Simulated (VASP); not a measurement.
# YLu with SCAN + D3: from relaxation to properties

Aim: relax YLu, then compute properties on the relaxed cell. The steps: rough relaxation of the start cell, relaxing cell and atoms (SCAN + D3), density, ELF and potential (SCAN + D3), band structure (SCAN + D3), total and projected DOS (SCAN + D3), bands along the symmetry lines (SCAN + D3 + SOC), zone-centre phonons (SCAN + D3) and optical spectrum (SCAN + D3). The cell is invented: it takes the structure of a Materials Project entry for InBi (space group 216 there), with all of its atoms replaced by other elements, volume scaled by an estimate. It may not be a known or stable phase.

Calculated with VASP 6.6.1; SCAN with D3, 4f electrons in the core; plane waves and PAW (Lu_3, Y_sv).

### 1. The structure

Before any relaxation, the start is as follows. The structure is cubic, space group F-43m (No. 216). The conventional cell has a = 7.033 Å, b = 7.033 Å, c = 7.033 Å, α = 90.00°, β = 90.00°, γ = 90.00°. Lu has 4 Y at 3.05 Å nearest. Y has 4 Lu at 3.05 Å nearest. It derives from InBi. it takes the structure of a Materials Project entry for InBi (space group 216 there), with all of its atoms replaced by other elements, volume scaled by an estimate. Farther neighbours are not listed.

As a file:

```xyz
2
Lattice="0.0000 3.5164 3.5164 3.5164 0.0000 3.5164 3.5164 3.5164 0.0000" Properties=species:S:1:pos:R:3 pbc="T T T"
Lu    1.7582    1.7582    1.7582
Y     0.0000    0.0000    0.0000
```

### 2. Rough relaxation of the start cell

The start is only an estimate, so a cheap relaxation brings it near a minimum before any careful run. SCAN adds the kinetic-energy density; it is numerically more delicate than r2SCAN. A dispersion term adds the long-range attraction that semilocal functionals lack. D3 makes the C6 coefficients depend on coordination; zero damping switches the term off at short range.

Input file INCAR:

```
SYSTEM = YLu
PREC = Normal
ENCUT = 400
EDIFF = 1E-05
NELM = 60
ISMEAR = 1
SIGMA = 0.2
LREAL = .FALSE.
ALGO = Normal
METAGGA = SCAN
IVDW = 11
LASPH = .TRUE.
NBANDS = 16
LORBIT = 11
LWAVE = .FALSE.
LCHARG = .FALSE.
IBRION = 2
NSW = 40
ISIF = 3
EDIFFG = -0.04
```

Input file POSCAR:

```
YLu
1.0
    0.0000000000      3.5164050000      3.5164050000
    3.5164050000      0.0000000000      3.5164050000
    3.5164050000      3.5164050000      0.0000000000
Lu Y
1 1
Direct
    0.2500000000      0.2500000000      0.2500000000
    0.0000000000      0.0000000000      0.0000000000
```

Input file KPOINTS:

```
Automatic mesh
0
Gamma
4 4 4
0 0 0
```

PAW data sets: Lu_3 and Y_sv (PBE family, release 64).

The run is started by

```console
$ mpirun -np 1 vasp_std
```

The runs that follow: relaxing cell and atoms (SCAN + D3); density, ELF and potential (SCAN + D3); band structure (SCAN + D3); total and projected DOS (SCAN + D3); bands along the symmetry lines (SCAN + D3 + SOC); zone-centre phonons (SCAN + D3); optical spectrum (SCAN + D3).

**Question.** What will these runs give for the relaxed volume?

With SCAN + D3, YLu relaxes to 37.59 Å³/atom in space group F-43m (held by the symmetry of the run) and comes out as a metal. Not obtained: bands along the symmetry lines (SCAN + D3 + SOC), because the run hit its time limit. Band structure (SCAN + D3): Of the bands kept, 2 cross the Fermi level on this path.

```
relaxed volume                    : 37.59 Å³/atom
relaxed conventional cell a, b, c : 6.700, 6.700, 6.700 Å
band gap                          : none, a metal
highest zone-centre mode          : 94.5 cm⁻¹
```

Zone-centre phonons (SCAN + D3): The highest mode in this list at Γ, 94.5 cm⁻¹, has its largest share on Y (69 % of the kinetic energy). Spin-orbit coupling is left out, and with elements this heavy it would split and shift bands near the Fermi level. The k-sampling is coarse for a metal, so the Fermi level, pressures and the shape of the cell carry errors. Modes at Γ alone can't show that the crystal is stable at other wave vectors. No search among competing phases was made. All values are for a static lattice at zero temperature.

Wall times in the study that this comes from, which may hold more runs than are used here (VASP, YLu, 2 atoms, cutoff 400 eV), all on 1 MPI rank of AMD EPYC 9R45 (Zen 5), shared host:

| run | level | k-mesh | wall time |
| --- | --- | --- | --- |
| cell relaxation | SCAN with dispersion | 4×4×4 | 56 s |
| cell relaxation | SCAN with dispersion | 6×6×6 | 48 s |
| SCF | SCAN with dispersion | 6×6×6 | 49 s |
| SCF and bands | SCAN with dispersion | 6×6×6 | 5.1 min |
| SCF and DOS | SCAN with dispersion | 9×9×9 | 2 min |
| SCF and bands (stopped at its time limit) | SCAN with dispersion, spin-orbit | 5×5×5 | 41 min |
| finite displacements | SCAN with dispersion | 10×10×10 | 25 min |
| SCF and optical response | SCAN with dispersion | 9×9×9 | 2.5 min |

[Lines on the potential files, build, host, timing and source positions are cut from VASP's logs without a mark.]

[Logs are printed without paths, hosts, clocks, repeated set-up lines and the standing remarks that a program may print on its own settings, such as how far it seeks lower states.]

[Hosts, paths, dates, database ids (printed as entryN), source tags and the programs' standing remarks are cut or masked in the printed files.]

[A measured line is paired with the nearest computed mode of its activity, which favours agreement.]

[In band tables of VASP the shares of atoms and orbitals are scaled to a sum of 1 inside the atoms' spheres.]
